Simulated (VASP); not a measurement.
# InRh (P4/mmm) in VASP: notebook, part 2 of 2

VASP 6.6.1.

## 3. Single point, r2SCAN (strain -0.0050 x Voigt [1, 0, 0, 0, 0, 0])

POSCAR reads:

```
InRh
1.0
    3.1800200000      0.0000000000      0.0000000000
    0.0000000000      3.1960000000      0.0000000000
    0.0000000000      0.0000000000      3.1960000000
In Rh
1 1
Direct
    0.5000000000      0.5000000000      0.5000000000
    0.0000000000      0.0000000000      0.0000000000
```

INCAR.step1 reads:

```
SYSTEM = InRh
  ALGO = Normal
  EDIFF = 1E-4
  ENCUT = 520
  GGA = PE
  ISMEAR = 0
  LASPH = .TRUE.
  LCHARG = .FALSE.
  LREAL = .FALSE.
  LWAVE = .TRUE.
  NBANDS = 21
  NELM = 60
  PREC = Accurate
  SIGMA = 0.15
```

INCAR.step2 reads:

```
SYSTEM = InRh
  ALGO = Normal
  EDIFF = 1E-7
  ENCUT = 520
  ISIF = 2
  ISMEAR = 0
  ISTART = 1
  LASPH = .TRUE.
  LCHARG = .TRUE.
  LELF = .TRUE.
  LMIXTAU = .TRUE.
  LREAL = .FALSE.
  LVHAR = .TRUE.
  LWAVE = .FALSE.
  METAGGA = R2SCAN
  NBANDS = 21
  NELM = 60
  PREC = Accurate
  SIGMA = 0.15
```

KPOINTS reads:

```
k-points
0
G
  16 16 16
  0 0 0
```

Potentials or basis: VASP PAW PBE potentials, release 64 (In_d, Rh_pv).

On the command line:

```bash
$ cat potpaw_PBE.64/In_d/POTCAR potpaw_PBE.64/Rh_pv/POTCAR > POTCAR
$ cp INCAR.step1 INCAR
$ mpirun -np 1 vasp_std > vasp.out
$ cp INCAR.step2 INCAR
$ mpirun -np 1 vasp_std > vasp.out
```

OUTCAR:

```text
SYSTEM = InRh
   EDIFF = 1E-7
   ENCUT = 520
   ISIF = 2
   ISMEAR = 0
   ISTART = 1
   LASPH = .TRUE.
   LREAL = .FALSE.
   METAGGA = R2SCAN
   NELM = 60
   PREC = Accurate

 ion  position               nearest neighbor table
   1  0.500  0.500  0.500-   2 2.76   2 2.76   2 2.76   2 2.76   2 2.76   2 2.76   2 2.76   2 2.76

   2  0.000  0.000  0.000-   1 2.76   1 2.76   1 2.76   1 2.76   1 2.76   1 2.76   1 2.76   1 2.76

  LATTYP: Found a simple tetragonal cell.
 ALAT       =     3.1960000000
 C/A-ratio  =     0.9950000000

  Lattice vectors:

 A1 = (   0.0000000000,   3.1960000000,   0.0000000000)
 A2 = (   0.0000000000,   0.0000000000,   3.1960000000)
 A3 = (   3.1800200000,   0.0000000000,   0.0000000000)

Analysis of symmetry for initial positions (statically):
=====================================================================
 Subroutine PRICEL returns:
 Original cell was already a primitive cell.

 Routine SETGRP: Setting up the symmetry group for a
 simple tetragonal supercell.

 Subroutine GETGRP returns: Found 16 space group operations
 (whereof 16 operations were pure point group operations)
 out of a pool of 16 trial point group operations.

The static configuration has the point symmetry D_4h.

Analysis of symmetry for dynamics (positions and initial velocities):
=====================================================================
 Subroutine PRICEL returns:
 Original cell was already a primitive cell.

 Routine SETGRP: Setting up the symmetry group for a
 simple tetragonal supercell.

 Subroutine GETGRP returns: Found 16 space group operations
 (whereof 16 operations were pure point group operations)
 out of a pool of 16 trial point group operations.

The dynamic configuration has the point symmetry D_4h.

 Subroutine INISYM returns: Found 16 space group operations
 (whereof 16 operations are pure point group operations),
 and found     1 'primitive' translations

----------------------------------------------------------------------------------------

                                     Primitive cell

  volume of cell :      32.4820

  direct lattice vectors                    reciprocal lattice vectors
     3.180020000  0.000000000  0.000000000     0.314463431  0.000000000  0.000000000
     0.000000000  3.196000000  0.000000000     0.000000000  0.312891114  0.000000000
     0.000000000  0.000000000  3.196000000     0.000000000  0.000000000  0.312891114

  length of vectors
     3.180020000  3.196000000  3.196000000     0.314463431  0.312891114  0.312891114

  position of ions in fractional coordinates (direct lattice)
     0.500000000  0.500000000  0.500000000
     0.000000000  0.000000000  0.000000000

  ion indices of the primitive-cell ions
   primitive index   ion index
                 1           1
                 2           2

----------------------------------------------------------------------------------------

 KPOINTS: k-points

Automatic generation of k-mesh.
 Grid dimensions read from file:
 generate k-points for:   16   16   16

 Generating k-lattice:

  Cartesian coordinates                     Fractional coordinates (reciprocal lattice)
     0.019653964  0.000000000  0.000000000     0.062500000  0.000000000  0.000000000
     0.000000000  0.019555695  0.000000000     0.000000000  0.062500000  0.000000000
     0.000000000  0.000000000  0.019555695     0.000000000  0.000000000  0.062500000

  Length of vectors
     0.019653964  0.019555695  0.019555695

  Shift w.r.t. Gamma in fractional coordinates (k-lattice)
     0.000000000  0.000000000  0.000000000

 Subroutine IBZKPT returns following result:
 ===========================================

 Found    405 irreducible k-points:

 Following reciprocal coordinates:
            Coordinates               Weight
  0.000000  0.000000  0.000000      1.000000
  0.062500  0.000000  0.000000      2.000000
  0.125000  0.000000  0.000000      2.000000
  0.187500  0.000000  0.000000      2.000000
  0.250000  0.000000  0.000000      2.000000
  0.312500  0.000000  0.000000      2.000000
[... 16 lines left out ...]
  0.250000  0.125000  0.000000      8.000000
  0.312500  0.125000  0.000000      8.000000
 [... further k-points ...]
   k-points           NKPTS =    405   k-points in BZ     NKDIM =    405   number of bands    NBANDS=     21
   number of dos      NEDOS =    301   number of ions     NIONS =      2
   total plane-waves  NPLWV =  13824
   dimension x,y,z NGX =    24 NGY =   24 NGZ =   24
   dimension x,y,z NGXF=    48 NGYF=   48 NGZF=   48
   ions per type =               1   1
   NGX,Y,Z   is equivalent  to a cutoff of  12.55, 12.48, 12.48 a.u.
   NGXF,Y,Z  is equivalent  to a cutoff of  25.09, 24.97, 24.97 a.u.
 SYSTEM =  InRh
   PREC   = accura    normal or accurate (medium, high low for compatibility)
   ISTART =      1    job   : 0-new  1-cont  2-samecut
   ICHARG =      0    charge: 1-file 2-atom 10-const
   ISPIN  =      1    spin polarized calculation?
   LNONCOLLINEAR =      F non collinear calculations
   LSORBIT =      F    spin-orbit coupling
   LASPH  =      T    aspherical Exc in radial PAW
   ENCUT  =  520.0 eV  38.22 Ry    6.18 a.u.   5.91  5.94  5.94*2*pi/ulx,y,z
   NELM   =     60;   NELMIN=  2; NELMDL=  0     # of ELM steps
   EDIFF  = 0.1E-06   stopping-criterion for ELM
   LREAL  =      F    real-space projection
   EDIFFG = 0.1E-05   stopping-criterion for IOM
   NSW    =      0    number of steps for IOM
   IBRION =     -1    ionic relax: 0-MD 1-quasi-New 2-CG
   NFREE  =      0    steps in history (QN), initial steepest desc. (CG)
   ISIF   =      2    stress and relaxation
   ISYM   =      2    0-nonsym 1-usesym 2-fastsym
   POTIM  = 0.5000    time-step for ionic-motion
   TEBEG  =    0.0;   TEEND  =   0.0 temperature during run
   PSTRESS=    0.0 pullay stress
   NELECT =      28.0000    total number of electrons
   NUPDOWN=      -1.0000    fix difference up-down
   EMIN   =  10.00;   EMAX   =-10.00  energy-range for DOS
   EFERMI =   0.00;   METHOD = LEGACY
   ISMEAR =     0;   SIGMA  =   0.15  broadening in eV -4-tet -1-fermi 0-gaus
   EFERMI_NEDOS =   21; number of points for ismear=-14 and -15
   IALGO  =     38    algorithm
   IMIX   =      4    mixing-type and parameters
     AMIX     =   0.40;   BMIX     =  1.00
     AMIX_MAG =   1.60;   BMIX_MAG =  1.00
  volume/ion in A,a.u.               =      16.24       109.60
  Fermi-wavevector in a.u.,A,eV,Ry     =   1.558044  2.944276 33.028156  2.427501
  Thomas-Fermi vector in A             =   2.661606
   LORBIT       =      0    0 simple, 1 ext, 2 COOP (PROOUT), +10 PAW based schemes
   METAGGA = R2SCAN    functional components
   LHFCALC =     F    Hartree Fock is set to
   AEXX    =    0.0000 exact exchange contribution
   IVDW    =     0    specifies the selected vdW correction
   LEPSILON=     F    determine dielectric tensor
   LRPA    =     F    only Hartree local field effects (RPA)
 non-spin polarized calculation
 Gauss-broadening in eV      SIGMA  =   0.15
  energy-cutoff  :      520.00
  volume of cell :       32.48
 maximum number of plane-waves:       912
 NGX is ok and might be reduce to    24
   NGX = 11   NGY = 11   NGZ = 11

 number of electron      28.0000003 magnetization

 Free energy of the ion-electron system (eV)
  ---------------------------------------------------
  ext. energy  EPLUGINS =         0.00000000
  ---------------------------------------------------
  free energy    TOTEN  =       -47.72038291 eV

  energy without entropy =      -47.70782674  energy(sigma->0) =      -47.71410483

 E-fermi :  11.6346     XC(G=0): -13.9205

 val. band max:       11.6328785243   @ k =   0.2500   0.5000   0.0625
 cond. band min:      11.6348647100   @ k =   0.5000   0.4375   0.1875
 fundamental gap:      0.0019861857
 Fermi energy:        11.6345992980

 k-point     1 :       0.0000    0.0000    0.0000
  band No.  band energies     occupation
      1     -35.9794      2.00000
      2     -35.9781      2.00000
      3     -35.9781      2.00000
      4      -4.0206      2.00000
      5      -4.0103      2.00000
      6      -3.4875      2.00000
[... 13 lines left out ...]
     20      23.7986      0.00000
     21      28.4000      0.00000

 k-point     2 :       0.0625    0.0000    0.0000
  band No.  band energies     occupation
      1     -35.9825      2.00000
      2     -35.9779      2.00000
      3     -35.9779      2.00000
      4      -4.0070      2.00000
      5      -4.0028      2.00000
      6      -3.4886      2.00000
[... 520 lines left out ...]
 k-point    24 :       0.3125    0.1250    0.0000
  band No.  band energies     occupation
      1     -36.0332      2.00000
      2     -35.9848      2.00000
      3     -35.9733      2.00000
      4      -3.9072      2.00000
      5      -3.6667      2.00000
      6      -3.6189      2.00000
[... 13 lines left out ...]
     20      25.4548      0.00000
     21      27.4368      0.00000

 [... further k-points ...]
[... 5 lines left out ...]
  --------------------------------------------------------------------------------------
  -------------------------------------------------------------------------------------
  Total        0.6300142      0.6444198      0.6444198      0.0000000      0.0000000      0.0000000
  in kB       31.0754588     31.7860115     31.7860115      0.0000000      0.0000000      0.0000000
  external PRESSURE =      31.5491606 kB  Pullay stress =       0.0000000 kB

 VOLUME and BASIS-vectors are now :
 -----------------------------------------------------------------------------
  energy-cutoff  :      520.00
  volume of cell :       32.48
      direct lattice vectors                 reciprocal lattice vectors
     3.180020000  0.000000000  0.000000000     0.314463431  0.000000000  0.000000000
     0.000000000  3.196000000  0.000000000     0.000000000  0.312891114  0.000000000
     0.000000000  0.000000000  3.196000000     0.000000000  0.000000000  0.312891114

 POSITION                                       TOTAL-FORCE (eV/Angst)
 -----------------------------------------------------------------------------------
      1.59001      1.59800      1.59800         0.000000      0.000000      0.000000
      0.00000      0.00000      0.00000         0.000000      0.000000      0.000000
 -----------------------------------------------------------------------------------
    total drift:                                0.000000      0.000000     -0.000000

  FREE ENERGIE OF THE ION-ELECTRON SYSTEM (eV)
  ---------------------------------------------------
  free  energy   TOTEN  =       -47.7203829118 eV

  energy  without entropy=      -47.7078267442  energy(sigma->0) =      -47.71410483
```

Wall time 4 min (1 thread of Intel Xeon 6975P-C (Granite Rapids), shared host); peak memory 0.37 GiB.

Results:

```yaml
Free_energy: -47.7204 eV
Pressure: 3.2 GPa
Band_gap_on_the_k_mesh: zero (bands 14 and 15 overlap by 2.31 eV)
```

Caveat: the cell differs from its parent crystal (strain -0.0050 x Voigt [1, 0, 0, 0, 0, 0]); the cell stands under pressure; the PAW data sets were made with another functional, which shifts forces and pressure a little; spin-orbit coupling is left out, which moves the levels of the heavy elements.
